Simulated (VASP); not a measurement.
# AgB2 (P6/mmm) in VASP: notebook, part 2 of 2

VASP 6.6.1.

### 3 Single point, r2SCAN

The input, INCAR:

```
SYSTEM = AgB2
PREC = Accurate
ENCUT = 460
EDIFF = 0.001
ISMEAR = 0
SIGMA = 0.05
LREAL = .False.
LASPH = .True.
NELM = 100
ALGO = Normal
ISIF = 2
LWAVE = .False.
LCHARG = .False.
METAGGA = R2SCAN
LMIXTAU = .True.
ADDGRID = .False.
```

The input, KPOINTS:

```
regular mesh
0
Gamma
  4 4 3
  0 0 0
```

The input, POSCAR:

```
AgB2
1.0
    3.0000000000      0.0000000000      0.0000000000
   -1.5000000000      2.5980762114      0.0000000000
    0.0000000000      0.0000000000      3.2400000000
Ag B
1 2
Direct
    0.0000000000      0.0000000000      0.0000000000
    0.6666666667      0.3333333333      0.5000000000
    0.3333333333      0.6666666667      0.5000000000
```

Potentials or basis: VASP PAW PBE potentials, release 64 (Ag, B).

On the command line:

```
$ cat potpaw_PBE.64/Ag/POTCAR potpaw_PBE.64/B/POTCAR > POTCAR
$ mpirun -np 1 vasp_std > vasp.out
```

OUTCAR:

```text
SYSTEM = AgB2
   PREC = Accurate
   ENCUT = 460
   EDIFF = 0.001
   ISMEAR = 0
   LREAL = .False.
   LASPH = .True.
   NELM = 100
   ISIF = 2
   METAGGA = R2SCAN

 Found      8 irreducible k-points:

 Following reciprocal coordinates:
            Coordinates               Weight
  0.000000  0.000000  0.000000      1.000000
  0.250000 -0.000000  0.000000      6.000000
  0.500000 -0.000000  0.000000      3.000000
  0.250000  0.250000  0.000000      6.000000
  0.000000  0.000000  0.333333      2.000000
  0.250000 -0.000000  0.333333     12.000000
   k-points           NKPTS =      8   k-points in BZ     NKDIM =      8   number of bands    NBANDS=     12
   number of dos      NEDOS =    301   number of ions     NIONS =      3
   total plane-waves  NPLWV =  13824
   dimension x,y,z NGX =    24 NGY =   24 NGZ =   24
   dimension x,y,z NGXF=    48 NGYF=   48 NGZF=   48
   ions per type =               1   2
   NGX,Y,Z   is equivalent  to a cutoff of  13.30, 13.30, 12.31 a.u.
   NGXF,Y,Z  is equivalent  to a cutoff of  26.60, 26.60, 24.63 a.u.
 SYSTEM =  AgB2
   PREC   = accura    normal or accurate (medium, high low for compatibility)
   ISTART =      0    job   : 0-new  1-cont  2-samecut
   ICHARG =      2    charge: 1-file 2-atom 10-const
   ISPIN  =      1    spin polarized calculation?
   LNONCOLLINEAR =      F non collinear calculations
   LSORBIT =      F    spin-orbit coupling
   LASPH  =      T    aspherical Exc in radial PAW
   ENCUT  =  460.0 eV  33.81 Ry    5.81 a.u.   5.25  5.25  5.67*2*pi/ulx,y,z
   NELM   =    100;   NELMIN=  2; NELMDL= -5     # of ELM steps
   EDIFF  = 0.1E-02   stopping-criterion for ELM
   LREAL  =      F    real-space projection
   EDIFFG = 0.1E-01   stopping-criterion for IOM
   NSW    =      0    number of steps for IOM
   IBRION =     -1    ionic relax: 0-MD 1-quasi-New 2-CG
   NFREE  =      0    steps in history (QN), initial steepest desc. (CG)
   ISIF   =      2    stress and relaxation
   ISYM   =      2    0-nonsym 1-usesym 2-fastsym
   POTIM  = 0.5000    time-step for ionic-motion
   TEBEG  =    0.0;   TEEND  =   0.0 temperature during run
   PSTRESS=    0.0 pullay stress
   NELECT =      17.0000    total number of electrons
   NUPDOWN=      -1.0000    fix difference up-down
   EMIN   =  10.00;   EMAX   =-10.00  energy-range for DOS
   EFERMI =   0.00;   METHOD = LEGACY
   ISMEAR =     0;   SIGMA  =   0.05  broadening in eV -4-tet -1-fermi 0-gaus
   EFERMI_NEDOS =   21; number of points for ismear=-14 and -15
   IALGO  =     38    algorithm
   IMIX   =      4    mixing-type and parameters
     AMIX     =   0.40;   BMIX     =  1.00
     AMIX_MAG =   1.60;   BMIX_MAG =  1.00
  volume/ion in A,a.u.               =       8.42        56.81
  Fermi-wavevector in a.u.,A,eV,Ry     =   1.434779  2.711340 28.008838  2.058591
  Thomas-Fermi vector in A             =   2.554150
   LORBIT       =      0    0 simple, 1 ext, 2 COOP (PROOUT), +10 PAW based schemes
   METAGGA = R2SCAN    functional components
   LHFCALC =     F    Hartree Fock is set to
   AEXX    =    0.0000 exact exchange contribution
   IVDW    =     0    specifies the selected vdW correction
   LEPSILON=     F    determine dielectric tensor
   LRPA    =     F    only Hartree local field effects (RPA)
 non-spin polarized calculation
 Gauss-broadening in eV      SIGMA  =   0.05
  energy-cutoff  :      460.00
  volume of cell :       25.25
 maximum number of plane-waves:       571
 NGX is ok and might be reduce to    24
   NGX = 11   NGY = 11   NGZ = 11

 number of electron      16.9999992 magnetization

 Free energy of the ion-electron system (eV)
  ---------------------------------------------------
  ext. energy  EPLUGINS =         0.00000000
  ---------------------------------------------------
  free energy    TOTEN  =       -32.99304862 eV

  energy without entropy =      -32.98575584  energy(sigma->0) =      -32.98940223

 E-fermi :  10.4522     XC(G=0): -14.2701

 val. band max:       10.4314449530   @ k =   0.2500  -0.0000   0.3333
 cond. band min:      10.5053149703   @ k =   0.5000  -0.0000   0.3333
 fundamental gap:      0.0738700173
 Fermi energy:        10.4521860439

 k-point     1 :       0.0000    0.0000    0.0000
  band No.  band energies     occupation
      1      -4.5289      2.00000
      2       3.3967      2.00000
      3       3.8235      2.00000
      4       3.8235      2.00000
      5       5.4662      2.00000
      6       5.4662      2.00000
      7       7.2878      2.00000
      8      11.7031      0.00000
      9      11.7031      0.00000
     10      16.4942      0.00000
     11      16.4943      0.00000
     12      16.7891      0.00000

 k-point     2 :       0.2500   -0.0000    0.0000
  band No.  band energies     occupation
      1      -3.2986      2.00000
      2       2.8235      2.00000
      3       3.7182      2.00000
      4       3.8312      2.00000
      5       4.5927      2.00000
      6       5.3060      2.00000
      7       8.3423      2.00000
      8       9.1325      2.00000
      9      10.3686      1.98197
     10      16.5192      0.00000
     11      17.9041      0.00000
     12      18.2461      0.00000

 k-point     3 :       0.5000   -0.0000    0.0000
  band No.  band energies     occupation
      1      -0.4019      2.00000
      2       0.1935      2.00000
      3       3.0999      2.00000
      4       3.3397      2.00000
      5       5.1510      2.00000
      6       5.9896      2.00000
      7       7.0434      2.00000
      8       7.2331      2.00000
      9      13.8151      0.00000
     10      15.2237      0.00000
     11      17.3722      0.00000
     12      17.3944      0.00000

 k-point     4 :       0.2500    0.2500    0.0000
  band No.  band energies     occupation
      1      -1.0607      2.00000
      2       1.7042      2.00000
      3       2.8655      2.00000
      4       3.4740      2.00000
      5       4.5807      2.00000
      6       5.4608      2.00000
      7       6.6703      2.00000
      8       7.1749      2.00000
      9      13.7402      0.00000
     10      16.1982      0.00000
     11      18.0078      0.00000
     12      20.4408      0.00000

 k-point     5 :       0.0000    0.0000    0.3333
  band No.  band energies     occupation
      1      -3.1927      2.00000
      2       1.7971      2.00000
      3       4.2866      2.00000
      4       4.2866      2.00000
      5       4.8596      2.00000
      6       4.8596      2.00000
      7       5.8074      2.00000
      8      10.6618      0.00000
      9      10.6619      0.00000
     10      18.0683      0.00000
     11      18.9917      0.00000
     12      18.9917      0.00000

 k-point     6 :       0.2500   -0.0000    0.3333
  band No.  band energies     occupation
      1      -2.2986      2.00000
      2       2.3654      2.00000
      3       3.6838      2.00000
      4       3.9972      2.00000
      5       4.0680      2.00000
      6       5.1449      2.00000
      7       6.5686      2.00000
      8       9.3822      2.00000
      9      10.4314      1.44256
     10      16.3285      0.00000
     11      17.8560      0.00000
     12      21.7700      0.00000

 [... further k-points ...]

------------------------ aborting loop because EDIFF is reached ----------------------------------------

  FORCE on cell =-STRESS in cart. coord.  units (eV):
  Direction    XX          YY          ZZ          XY          YZ          ZX
  --------------------------------------------------------------------------------------
  -------------------------------------------------------------------------------------
  Total        6.1723361      6.1723361     13.4373488      0.0000000     -0.0000000      0.0000000
  in kB      391.5993833    391.5993833    852.5228348      0.0000000     -0.0000000      0.0000000
  external PRESSURE =     545.2405338 kB  Pullay stress =       0.0000000 kB

 VOLUME and BASIS-vectors are now :
 -----------------------------------------------------------------------------
  energy-cutoff  :      460.00
  volume of cell :       25.25
      direct lattice vectors                 reciprocal lattice vectors
     3.000000000  0.000000000  0.000000000     0.333333333  0.192450090  0.000000000
    -1.500000000  2.598076211  0.000000000     0.000000000  0.384900179  0.000000000
     0.000000000  0.000000000  3.240000000     0.000000000  0.000000000  0.308641975

 POSITION                                       TOTAL-FORCE (eV/Angst)
 -----------------------------------------------------------------------------------
      0.00000      0.00000      0.00000        -0.000000     -0.000000      0.000000
      1.50000      0.86603      1.62000         0.000000      0.000000      0.000000
     -0.00000      1.73205      1.62000         0.000000      0.000000     -0.000000
 -----------------------------------------------------------------------------------
    total drift:                               -0.000000      0.000000      0.000000

  FREE ENERGIE OF THE ION-ELECTRON SYSTEM (eV)
  ---------------------------------------------------
  free  energy   TOTEN  =       -32.9930486249 eV

  energy  without entropy=      -32.9857558385  energy(sigma->0) =      -32.98940223
```

OSZICAR:

```text
N       E                     dE             d eps       ncg     rms          rms(c)
DAV:   1     0.495755569859E+02    0.49576E+02   -0.74873E+03   192   0.121E+03
DAV:   2    -0.384749694794E+02   -0.88051E+02   -0.82788E+02   208   0.263E+02
DAV:   3    -0.406697753234E+02   -0.21948E+01   -0.21313E+01   228   0.444E+01
DAV:   4    -0.406830965837E+02   -0.13321E-01   -0.13311E-01   224   0.348E+00
DAV:   5    -0.406832152126E+02   -0.11863E-03   -0.11862E-03   192   0.331E-01    0.195E+01
DAV:   6    -0.332629570690E+02    0.74203E+01   -0.18289E+01   196   0.701E+01    0.202E+01
DAV:   7    -0.330541441703E+02    0.20881E+00   -0.19266E+00   208   0.224E+01    0.914E+00
DAV:   8    -0.329886236280E+02    0.65521E-01   -0.21501E-01   204   0.534E+00    0.190E+00
DAV:   9    -0.329932979530E+02   -0.46743E-02   -0.86395E-03   212   0.134E+00    0.738E-01
DAV:  10    -0.329902897222E+02    0.30082E-02   -0.13258E-02   196   0.165E+00    0.455E-01
DAV:  11    -0.329927353687E+02   -0.24456E-02   -0.40964E-03   208   0.862E-01    0.519E-02
DAV:  12    -0.329930486249E+02   -0.31326E-03   -0.50783E-04   108   0.293E-01
   1 F= -.32993049E+02 E0= -.32989402E+02  d E =-.729279E-02
```

stdout:

```text
POSCAR found type information on POSCAR AgB
 POSCAR found :  2 types and       3 ions
 scaLAPACK will be used
 -----------------------------------------------------------------------------
|                                                                             |
|                                                                             |
|     You enforced a specific xc type in the INCAR file but a different       |
|     I HOPE YOU KNOW WHAT YOU ARE DOING!                                     |
|                                                                             |
 -----------------------------------------------------------------------------

 LDA part: xc-table for (None), standard interpolation
 POSCAR, INCAR and KPOINTS ok, starting setup
 FFT: planning ... GRIDC
 FFT: planning ... GRID_SOFT
 FFT: planning ... GRID
 WAVECAR not read
 entering main loop
```

It took 7.6 s on 1 thread of Intel Xeon 6975P-C (Granite Rapids), shared host; peak memory 0.14 GiB.

The run converged, but some of its settings lie outside the range that counts as converged, so its numbers aren't taken as properties of the crystal.

Results:

```
Free energy            : -32.9930 eV
Pressure               : 54.5 GPa
Band gap on the k mesh : none (metal or under the smearing width)
```

Caveat: the k mesh is coarse (spacing up to 0.65 Å⁻¹), so the values aren't converged; the pressure on the cell as given is tens of GPa; the PAW data sets were made with another functional, which shifts forces and pressure a little.
